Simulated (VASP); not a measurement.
# B2W (P6/mmm) in VASP: single point with r2SCAN

Aim: the single point of B2W with r2SCAN.

Everything below comes from runs of VASP 6.6.1. Logs are shortened: lines on timing, memory, paths and dates and some standing lists are left out, and cuts for length are marked.

### 1 The crystal as given

The structure is hexagonal, space group P6/mmm (No. 191). Conventional cell: a = 3.065 Å, b = 3.065 Å, c = 3.095 Å, α = 90.00°, β = 90.00°, γ = 120.00°. W (site symmetry 6/mmm) is surrounded by 12 B at 2.35 Å. B (site symmetry -6m2) has 3 B at 1.77 Å as nearest neighbours.

### 2 Single point, r2SCAN

POSCAR

```
B2W
1.0
    3.0648950000      0.0000000000      0.0000000000
   -1.5324480000      2.6542800000      0.0000000000
    0.0000000000      0.0000000000      3.0953410000
W B
1 2
Direct
    0.0000000000      0.0000000000      0.0000000000
    0.3333000000      0.6667000000      0.5000000000
    0.6666000000      0.3333000000      0.5000000000
```

INCAR.step1

```
SYSTEM = B2W
  PREC = Accurate
  ENCUT = 520
  ISMEAR = -1
  SIGMA = 0.1
  LREAL = .FALSE.
  LASPH = .TRUE.
  NELM = 100
  NBANDS = 17
  GGA = PE
  ALGO = Normal
  EDIFF = 1E-4
  LWAVE = .TRUE.
  LCHARG = .FALSE.
```

INCAR.step2

```
SYSTEM = B2W
  PREC = Accurate
  ENCUT = 520
  EDIFF = 1E-6
  ISMEAR = -1
  SIGMA = 0.1
  LREAL = .FALSE.
  LASPH = .TRUE.
  NELM = 100
  ALGO = Normal
  ISIF = 2
  LWAVE = .FALSE.
  LCHARG = .FALSE.
  METAGGA = R2SCAN
  LMIXTAU = .TRUE.
  NBANDS = 17
  ISTART = 1
```

KPOINTS

```
regular mesh
0
G
  13 13 11
  0 0 0
```

Potentials or basis: VASP PAW PBE potentials, release 64 (W_sv, B).

Run with:

```console
> cat potpaw_PBE.64/W_sv/POTCAR potpaw_PBE.64/B/POTCAR > POTCAR
> cp INCAR.step1 INCAR
> mpirun -np 1 vasp_std > vasp.out
> cp INCAR.step2 INCAR
> mpirun -np 1 vasp_std > vasp.out
```

OUTCAR:

```text
SYSTEM = B2W
   PREC = Accurate
   ENCUT = 520
   EDIFF = 1E-6
   ISMEAR = -1
   LREAL = .FALSE.
   LASPH = .TRUE.
   NELM = 100
   ISIF = 2
   METAGGA = R2SCAN
   ISTART = 1

 ion  position               nearest neighbor table
   1  0.000  0.000  0.000-   3 2.35   3 2.35   2 2.35   2 2.35   2 2.35   2 2.35   3 2.35   3 2.35
                             3 2.35   3 2.35   2 2.35   2 2.35
   2  0.333  0.667  0.500-   3 1.77   3 1.77   3 1.77   1 2.35   1 2.35   1 2.35   1 2.35   1 2.35
                             1 2.35
   3  0.667  0.333  0.500-   2 1.77   2 1.77   2 1.77   1 2.35   1 2.35   1 2.35   1 2.35   1 2.35
                             1 2.35

  LATTYP: Found a hexagonal cell.
 ALAT       =     3.0648950000
 C/A-ratio  =     1.0099337824

  Lattice vectors:

 A1 = (   3.0648950000,   0.0000000000,   0.0000000000)
 A2 = (  -1.5324480000,   2.6542800000,   0.0000000000)
 A3 = (   0.0000000000,   0.0000000000,   3.0953410000)

Analysis of symmetry for initial positions (statically):
=====================================================================
 Subroutine PRICEL returns:
 Original cell was already a primitive cell.

 Routine SETGRP: Setting up the symmetry group for a
 hexagonal supercell.

 Subroutine GETGRP returns: Found  4 space group operations
 (whereof  4 operations were pure point group operations)
 out of a pool of 24 trial point group operations.

The static configuration has the point symmetry C_2v.

Analysis of symmetry for dynamics (positions and initial velocities):
=====================================================================
 Subroutine PRICEL returns:
 Original cell was already a primitive cell.

 Routine SETGRP: Setting up the symmetry group for a
 hexagonal supercell.

 Subroutine GETGRP returns: Found  4 space group operations
 (whereof  4 operations were pure point group operations)
 out of a pool of 24 trial point group operations.

The dynamic configuration has the point symmetry C_2v.

 Subroutine INISYM returns: Found  4 space group operations
 (whereof  4 operations are pure point group operations),
 and found     1 'primitive' translations

----------------------------------------------------------------------------------------

                                     Primitive cell

  volume of cell :      25.1809

  direct lattice vectors                    reciprocal lattice vectors
     3.064895000  0.000000000  0.000000000     0.326275452  0.188375063  0.000000000
    -1.532448000  2.654280000  0.000000000     0.000000000  0.376750004  0.000000000
     0.000000000  0.000000000  3.095341000     0.000000000  0.000000000  0.323066182

  length of vectors
     3.064895000  3.064897909  3.095341000     0.376750361  0.376750004  0.323066182

  position of ions in fractional coordinates (direct lattice)
     0.000000000  0.000000000  0.000000000
     0.333300000  0.666700000  0.500000000
     0.666600000  0.333300000  0.500000000

  ion indices of the primitive-cell ions
   primitive index   ion index
                 1           1
                 2           2
                 3           3

----------------------------------------------------------------------------------------

 KPOINTS: regular mesh

Automatic generation of k-mesh.
 Grid dimensions read from file:
 generate k-points for:   13   13   11

 Generating k-lattice:

  Cartesian coordinates                     Fractional coordinates (reciprocal lattice)
     0.025098112  0.014490389  0.000000000     0.076923077  0.000000000  0.000000000
     0.000000000  0.028980770  0.000000000     0.000000000  0.076923077  0.000000000
     0.000000000  0.000000000  0.029369653     0.000000000  0.000000000  0.090909091

  Length of vectors
     0.028980797  0.028980770  0.029369653

  Shift w.r.t. Gamma in fractional coordinates (k-lattice)
     0.000000000  0.000000000  0.000000000

 Subroutine IBZKPT returns following result:
 ===========================================

 Found    294 irreducible k-points:

 Following reciprocal coordinates:
            Coordinates               Weight
  0.000000  0.000000  0.000000      1.000000
  0.076923  0.000000  0.000000      4.000000
  0.000000  0.076923  0.000000      2.000000
  0.153846  0.000000  0.000000      4.000000
  0.000000  0.153846  0.000000      2.000000
  0.230769  0.000000  0.000000      4.000000
[... 16 lines left out ...]
 -0.076923  0.384615  0.000000      4.000000
 -0.384615  0.307692  0.000000      4.000000
 [... further k-points ...]
   k-points           NKPTS =    294   k-points in BZ     NKDIM =    294   number of bands    NBANDS=     17
   number of dos      NEDOS =    301   number of ions     NIONS =      3
   total plane-waves  NPLWV =  13824
   dimension x,y,z NGX =    24 NGY =   24 NGZ =   24
   dimension x,y,z NGXF=    48 NGYF=   48 NGZF=   48
   ions per type =               1   2
   NGX,Y,Z   is equivalent  to a cutoff of  13.02, 13.02, 12.89 a.u.
   NGXF,Y,Z  is equivalent  to a cutoff of  26.04, 26.04, 25.78 a.u.
 SYSTEM =  B2W
   PREC   = accura    normal or accurate (medium, high low for compatibility)
   ISTART =      1    job   : 0-new  1-cont  2-samecut
   ICHARG =      0    charge: 1-file 2-atom 10-const
   ISPIN  =      1    spin polarized calculation?
   LNONCOLLINEAR =      F non collinear calculations
   LSORBIT =      F    spin-orbit coupling
   LASPH  =      T    aspherical Exc in radial PAW
   ENCUT  =  520.0 eV  38.22 Ry    6.18 a.u.   5.70  5.70  5.76*2*pi/ulx,y,z
   NELM   =    100;   NELMIN=  2; NELMDL=  0     # of ELM steps
   EDIFF  = 0.1E-05   stopping-criterion for ELM
   LREAL  =      F    real-space projection
[... 7 lines left out ...]
   TEBEG  =    0.0;   TEEND  =   0.0 temperature during run
   PSTRESS=    0.0 pullay stress
   NELECT =      20.0000    total number of electrons
   NUPDOWN=      -1.0000    fix difference up-down
   EMIN   =  10.00;   EMAX   =-10.00  energy-range for DOS
   EFERMI =   0.00;   METHOD = LEGACY
   ISMEAR =    -1;   SIGMA  =   0.10  broadening in eV -4-tet -1-fermi 0-gaus
   EFERMI_NEDOS =   21; number of points for ismear=-14 and -15
   IALGO  =     38    algorithm
   IMIX   =      4    mixing-type and parameters
     AMIX     =   0.40;   BMIX     =  1.00
     AMIX_MAG =   1.60;   BMIX_MAG =  1.00
  volume/ion in A,a.u.               =       8.39        56.64
  Fermi-wavevector in a.u.,A,eV,Ry     =   1.516100  2.865014 31.273802  2.298560
  Thomas-Fermi vector in A             =   2.625535
   LORBIT       =      0    0 simple, 1 ext, 2 COOP (PROOUT), +10 PAW based schemes
   METAGGA = R2SCAN    functional components
   LHFCALC =     F    Hartree Fock is set to
   AEXX    =    0.0000 exact exchange contribution
   IVDW    =     0    specifies the selected vdW correction
   LEPSILON=     F    determine dielectric tensor
   LRPA    =     F    only Hartree local field effects (RPA)
 non-spin polarized calculation
  energy-cutoff  :      520.00
  volume of cell :       25.18
 maximum number of plane-waves:       687
   NGX = 11   NGY = 11   NGZ = 11

 number of electron      20.0000004 magnetization

 Free energy of the ion-electron system (eV)
  ---------------------------------------------------
  ext. energy  EPLUGINS =         0.00000000
  ---------------------------------------------------
  free energy    TOTEN  =       -66.04355691 eV

  energy without entropy =      -66.00572785  energy(sigma->0) =      -66.02464238

 E-fermi :  13.0389     XC(G=0): -15.0560

 val. band max:       13.0375525181   @ k =  -0.2308   0.1538   0.3636
 cond. band min:      13.0490355879   @ k =   0.4615   0.3077   0.2727
 fundamental gap:      0.0114830698
 Fermi energy:        13.0388584181

 k-point     1 :       0.0000    0.0000    0.0000
  band No.  band energies     occupation
      1     -64.1680      2.00000
      2     -27.8466      2.00000
      3     -27.5981      2.00000
      4     -27.5980      2.00000
      5      -4.3947      2.00000
      6       6.7104      2.00000
[... 9 lines left out ...]
     16      16.6350      0.00000
     17      21.0998      0.00000

 k-point     2 :       0.0769    0.0000    0.0000
  band No.  band energies     occupation
      1     -64.1660      2.00000
      2     -27.8417      2.00000
      3     -27.6310      2.00000
      4     -27.6056      2.00000
      5      -4.2525      2.00000
      6       6.3918      2.00000
[... 9 lines left out ...]
     16      17.9760      0.00000
     17      20.6540      0.00000

 k-point     3 :       0.0000    0.0769    0.0000
  band No.  band energies     occupation
      1     -64.1660      2.00000
      2     -27.8417      2.00000
      3     -27.6309      2.00000
      4     -27.6057      2.00000
      5      -4.2526      2.00000
      6       6.3909      2.00000
[... 9 lines left out ...]
     16      17.9753      0.00000
     17      20.6540      0.00000

 k-point     4 :       0.1538    0.0000    0.0000
  band No.  band energies     occupation
      1     -64.1606      2.00000
      2     -27.8279      2.00000
      3     -27.7213      2.00000
      4     -27.6267      2.00000
      5      -3.8383      2.00000
      6       5.5865      2.00000
[... 9 lines left out ...]
     16      19.7200      0.00000
     17      19.8092      0.00000
[... 343 lines left out ...]
      1     -64.1408      2.00000
      2     -28.0319      2.00000
      3     -27.7767      2.00000
      4     -27.7185      2.00000
      5      -1.7733      2.00000
      6       2.9037      2.00000
[... 9 lines left out ...]
     16      22.2034      0.00000
     17      23.3653      0.00000

 k-point    23 :      -0.0769    0.3846    0.0000
  band No.  band energies     occupation
      1     -64.1408      2.00000
      2     -28.0318      2.00000
      3     -27.7767      2.00000
      4     -27.7186      2.00000
      5      -1.7735      2.00000
      6       2.9034      2.00000
[... 9 lines left out ...]
     16      22.2039      0.00000
     17      23.3649      0.00000

 k-point    24 :      -0.3846    0.3077    0.0000
  band No.  band energies     occupation
      1     -64.1408      2.00000
      2     -28.0319      2.00000
      3     -27.7767      2.00000
      4     -27.7185      2.00000
      5      -1.7732      2.00000
      6       2.9038      2.00000
[... 9 lines left out ...]
     16      22.2034      0.00000
     17      23.3654      0.00000

 [... further k-points ...]
[... 5 lines left out ...]
  --------------------------------------------------------------------------------------
  -------------------------------------------------------------------------------------
  Total        1.4204091      1.4194404      4.0343035     -0.0000003      0.0000000      0.0000000
  in kB       90.3760164     90.3143830    256.6896250     -0.0000170      0.0000000      0.0000000
  external PRESSURE =     145.7933415 kB  Pullay stress =       0.0000000 kB

 VOLUME and BASIS-vectors are now :
 -----------------------------------------------------------------------------
  energy-cutoff  :      520.00
  volume of cell :       25.18
      direct lattice vectors                 reciprocal lattice vectors
     3.064895000  0.000000000  0.000000000     0.326275452  0.188375063  0.000000000
    -1.532448000  2.654280000  0.000000000     0.000000000  0.376750004  0.000000000
     0.000000000  0.000000000  3.095341000     0.000000000  0.000000000  0.323066182

 POSITION                                       TOTAL-FORCE (eV/Angst)
 -----------------------------------------------------------------------------------
      0.00000      0.00000      0.00000        -0.000850      0.000000      0.000000
     -0.00015      1.76961      1.54767         0.000425     -0.002365      0.000000
      1.53229      0.88467      1.54767         0.000425      0.002365      0.000000
 -----------------------------------------------------------------------------------
    total drift:                                0.000002      0.000000     -0.000000

  FREE ENERGIE OF THE ION-ELECTRON SYSTEM (eV)
  ---------------------------------------------------
  free  energy   TOTEN  =       -66.0435569061 eV

  energy  without entropy=      -66.0057278466  energy(sigma->0) =      -66.02464238
```

Wall time 2.6 min (1 thread of Intel Xeon Platinum 8488C (Sapphire Rapids), shared host); peak memory 0.24 GiB.

What came out:

* Free energy: -66.0436 eV
* Pressure: 14.6 GPa
* Band gap on the k mesh: none (metal or under the smearing width)

Forces on the atoms (eV/Å):
```
W   -0.001  0.000  0.000
B    0.000 -0.002  0.000
B    0.000  0.002  0.000
```

Caveat: the PAW data sets were made with another functional, which shifts forces and pressure a little.
